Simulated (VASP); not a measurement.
# Sr2Ir (Fm-3m) in VASP: notebook, part 3 of 3

VASP 6.6.1. Earlier steps stand in the parts before.

**4. Relaxation of cell and atoms, PBEsol, target pressure 20 GPa, at which the enthalpy is minimised**

INCAR

```
SYSTEM = Sr2Ir
PREC     = Accurate       ! precision mode
ENCUT    = 600            ! plane-wave cutoff, eV
EDIFF    = 1E-7           ! SCF threshold, eV
ISMEAR   = 1              ! smearing method
SIGMA    = 0.1            ! smearing width, eV
LREAL    = .FALSE.        ! projectors in reciprocal space
LASPH    = .TRUE.         ! aspherical terms in the spheres
NELM     = 60             ! most SCF steps
ALGO     = Normal         ! electronic algorithm
ISIF     = 3              ! what is computed and relaxed
LWAVE    = .FALSE.        ! write WAVECAR
LCHARG   = .FALSE.        ! write CHGCAR
GGA      = PS             ! functional
IBRION   = 2              ! ionic algorithm
NSW      = 80             ! ionic steps
EDIFFG   = -0.02          ! ionic threshold
PSTRESS  = 200.0
```

KPOINTS

```
Automatic mesh
0
G
  7 7 7
  0 0 0
```

POSCAR

```
Sr2Ir
1.0
    0.0000000000      3.6122277800      3.6122277800
    3.6122277800      0.0000000000      3.6122277800
    3.6122277800      3.6122277800      0.0000000000
Sr Ir
2 1
Direct
    0.7500000000      0.7500000000      0.7500000000
    0.2500000000      0.2500000000      0.2500000000
    0.0000000000      0.0000000000      0.0000000000
```

Potentials or basis: VASP PAW PBE potentials, release 64 (Sr_sv, Ir).

Run with:

```console
cat potpaw_PBE.64/Sr_sv/POTCAR potpaw_PBE.64/Ir/POTCAR > POTCAR
mpirun -np 1 vasp_std > vasp.out
```

OUTCAR:

```text
SYSTEM = Sr2Ir
   PREC = Accurate
   ENCUT = 600
   EDIFF = 1E-7
   ISMEAR = 1
   LREAL = .FALSE.
   LASPH = .TRUE.
   NELM = 60
   ISIF = 3
   GGA = PS
   IBRION = 2
   NSW = 80
   EDIFFG = -0.02
   PSTRESS = 200.0

 ion  position               nearest neighbor table
   1  0.750  0.750  0.750-   3 3.13   3 3.13   3 3.13   3 3.13   2 3.61   2 3.61   2 3.61   2 3.61
                             2 3.61   2 3.61
   2  0.250  0.250  0.250-   3 3.13   3 3.13   3 3.13   3 3.13   1 3.61   1 3.61   1 3.61   1 3.61
                             1 3.61   1 3.61
   3  0.000  0.000  0.000-   1 3.13   1 3.13   1 3.13   2 3.13   2 3.13   2 3.13   1 3.13   2 3.13

  LATTYP: Found a face centered cubic cell.
 ALAT       =     7.2244555600

  Lattice vectors:

 A1 = (   0.0000000000,   3.6122277800,   3.6122277800)
 A2 = (   3.6122277800,   0.0000000000,   3.6122277800)
 A3 = (   3.6122277800,   3.6122277800,   0.0000000000)

Analysis of symmetry for initial positions (statically):
=====================================================================
 Subroutine PRICEL returns:
 Original cell was already a primitive cell.

 Routine SETGRP: Setting up the symmetry group for a
 face centered cubic supercell.

 Subroutine GETGRP returns: Found 48 space group operations
 (whereof 48 operations were pure point group operations)
 out of a pool of 48 trial point group operations.

The static configuration has the point symmetry O_h .

Analysis of symmetry for dynamics (positions and initial velocities):
[... 143 lines left out ...]
  volume of cell :       94.27
 maximum number of plane-waves:      3166
 NGX is ok and might be reduce to    42
   NGX = 21   NGY = 21   NGZ = 21

--------------------------------------- Ionic step        1  -------------------------------------------

 number of electron      28.9999999 magnetization

 Free energy of the ion-electron system (eV)
  ---------------------------------------------------
  ext. energy  EPLUGINS =         0.00000000
  ---------------------------------------------------
  free energy    TOTEN  =       -13.54922131 eV

  energy without entropy =      -13.54676302  energy(sigma->0) =      -13.54840188

 E-fermi :   2.6752     XC(G=0):  -9.2828

 val. band max:        2.6711714621   @ k =   0.4286   0.2857   0.1429
 cond. band min:       2.6825212500   @ k =   0.2857   0.1429   0.0000
 fundamental gap:      0.0113497879
 Fermi energy:         2.6752080666

 k-point     1 :       0.0000    0.0000    0.0000
  band No.  band energies     occupation
      1     -32.2521      2.00000
      2     -32.1259      2.00000
      3     -14.5040      2.00000
      4     -14.5040      2.00000
      5     -14.5040      2.00000
      6     -14.0883      2.00000
[... 564 lines left out ...]
--------------------------------------- Ionic step        5  -------------------------------------------

 number of electron      29.0000000 magnetization

 Free energy of the ion-electron system (eV)
  ---------------------------------------------------
  ext. energy  EPLUGINS =         0.00000000
  ---------------------------------------------------
  free energy    TOTEN  =       -12.51417285 eV

  energy without entropy =      -12.51558203  energy(sigma->0) =      -12.51464257

 E-fermi :   4.6509     XC(G=0): -10.6377

 val. band max:        4.5724625337   @ k =   0.4286   0.2857   0.1429
 cond. band min:       4.6806484340   @ k =  -0.4286   0.4286   0.1429
 fundamental gap:      0.1081859003
 Fermi energy:         4.6508543302

 k-point     1 :       0.0000    0.0000    0.0000
  band No.  band energies     occupation
      1     -30.0446      2.00000
      2     -29.6390      2.00000
      3     -12.6014      2.00000
      4     -12.6014      2.00000
      5     -12.6014      2.00000
      6     -11.6155      2.00000
[... 443 lines left out ...]
  energy  without entropy=      -12.5155820250  energy(sigma->0) =      -12.51464257

  enthalpy is  TOTEN    =        -3.8212098292 eV   P V=        8.6929630187

 reached required accuracy - stopping structural energy minimisation
```

OSZICAR:

```text
N       E                     dE             d eps       ncg     rms          rms(c)
DAV:   1     0.238278260521E+03    0.23828E+03   -0.14575E+04   720   0.160E+03
DAV:   2     0.104199352387E+02   -0.22786E+03   -0.22054E+03   802   0.390E+02
DAV:   3    -0.122885346447E+02   -0.22708E+02   -0.22062E+02  1084   0.989E+01
[... 68 lines left out ...]
DAV:   7    -0.125141709167E+02    0.46040E-05   -0.31216E-05  1008   0.362E-02    0.203E-02
DAV:   8    -0.125141733488E+02   -0.24321E-05   -0.54445E-06  1022   0.180E-02    0.872E-03
DAV:   9    -0.125141731864E+02    0.16244E-06   -0.40459E-07   686   0.511E-03    0.318E-03
DAV:  10    -0.125141729049E+02    0.28150E-06   -0.43935E-08   386   0.240E-03    0.117E-03
DAV:  11    -0.125141728479E+02    0.57007E-07   -0.84956E-09   376   0.101E-03
   5 F= -.38212098E+01 E0= -.38216796E+01  d E =-.203923E+01
```

Wall time 4.2 min (1 thread of Intel Xeon Platinum 8259CL at 2.50GHz (Skylake/Cascade Lake), shared host); peak memory 0.31 GiB.

What came out:

```
Free energy                                                : -12.5142 eV
Relaxed volume                                             : 23.21 Å³/atom
Relaxed cell                                               : a = 4.618 Å, b = 4.618 Å, c = 4.618 Å, α = 60.00°, β = 60.00°, γ = 60.00°
Space group after relaxing (to 0.1 Å)                      : Fm-3m (No. 225)
Energy change on relaxing (the run minimises the enthalpy) : +345.0 meV/atom
Ionic steps                                                : 5
Pressure after relaxing                                    : 20.0 GPa
Band gap on the k mesh                                     : zero (an odd number of electrons rules out a gap without spin polarisation)
```

Step by step:
| step | energy change (eV) | largest force (eV/Å) | pressure (GPa) | volume (Å³) |
| --- | --- | --- | --- | --- |
| 1 | 0.0000 | 0.0000 | -1.42 | 94.27 |
| 2 | 8.3045 | 0.0000 | 110.58 | 47.78 |
| 3 | 0.8141 | 0.0000 | 16.92 | 71.56 |
| 4 | 0.9599 | 0.0000 | 18.97 | 70.26 |
| 5 | 1.0350 | 0.0000 | 20.01 | 69.64 |

Final structure:
```
Sr Ir
1.0
     0.00000    3.26542    3.26542
     3.26542    0.00000    3.26542
     3.26542    3.26542    0.00000
Sr Ir
2 1
Direct
  0.75000 0.75000 0.75000
  0.25000 0.25000 0.25000
  0.00000 0.00000 0.00000
```

Levels at points of the mesh, in eV from the Fermi level:
```tsv
k point	band 11	band 12	band 13	band 14	band 15	band 16	band 17	band 18
(0.00, 0.00, 0.00)	-2.78	-1.32	-1.32	-1.32	0.14	0.14	0.14	3.75
```

Caveat: the cell is relaxed towards a set pressure, so the run minimises the enthalpy, not the energy; the volume moved by over 15 % at a fixed basis, so the end points are rough; the PAW data sets were made with another functional, which shifts forces and pressure a little; spin-orbit coupling is left out, which moves the levels of the heavy elements.

**5. Summary**

```csv
cell,gap on the mesh (eV),pressure (GPa)
relaxed to 5 GPa,none,5.0
relaxed to 10 GPa,none,10.0
relaxed to 20 GPa,none,20.0
```

Alike in all rows: task relaxation of cell and atoms; level PBEsol; potentials or basis VASP PAW PBE potentials, release 64 (Sr_sv, Ir); no spin polarisation; k mesh 7 × 7 × 7; cutoff (eV) 600; smearing methfessel-paxton 0.1 eV.

Caveats: the cell is relaxed towards a set pressure, so the run minimises the enthalpy, not the energy; the PAW data sets were made with another functional, which shifts forces and pressure a little; spin-orbit coupling is left out, which moves the levels of the heavy elements; the volume moved by over 15 % at a fixed basis, so the end points are rough (at least some runs).

Total energies depend on the potentials used, so only differences within one code and one set of settings carry meaning.

The gap in the log of VASP goes by the Fermi energy; the results here count the filled bands.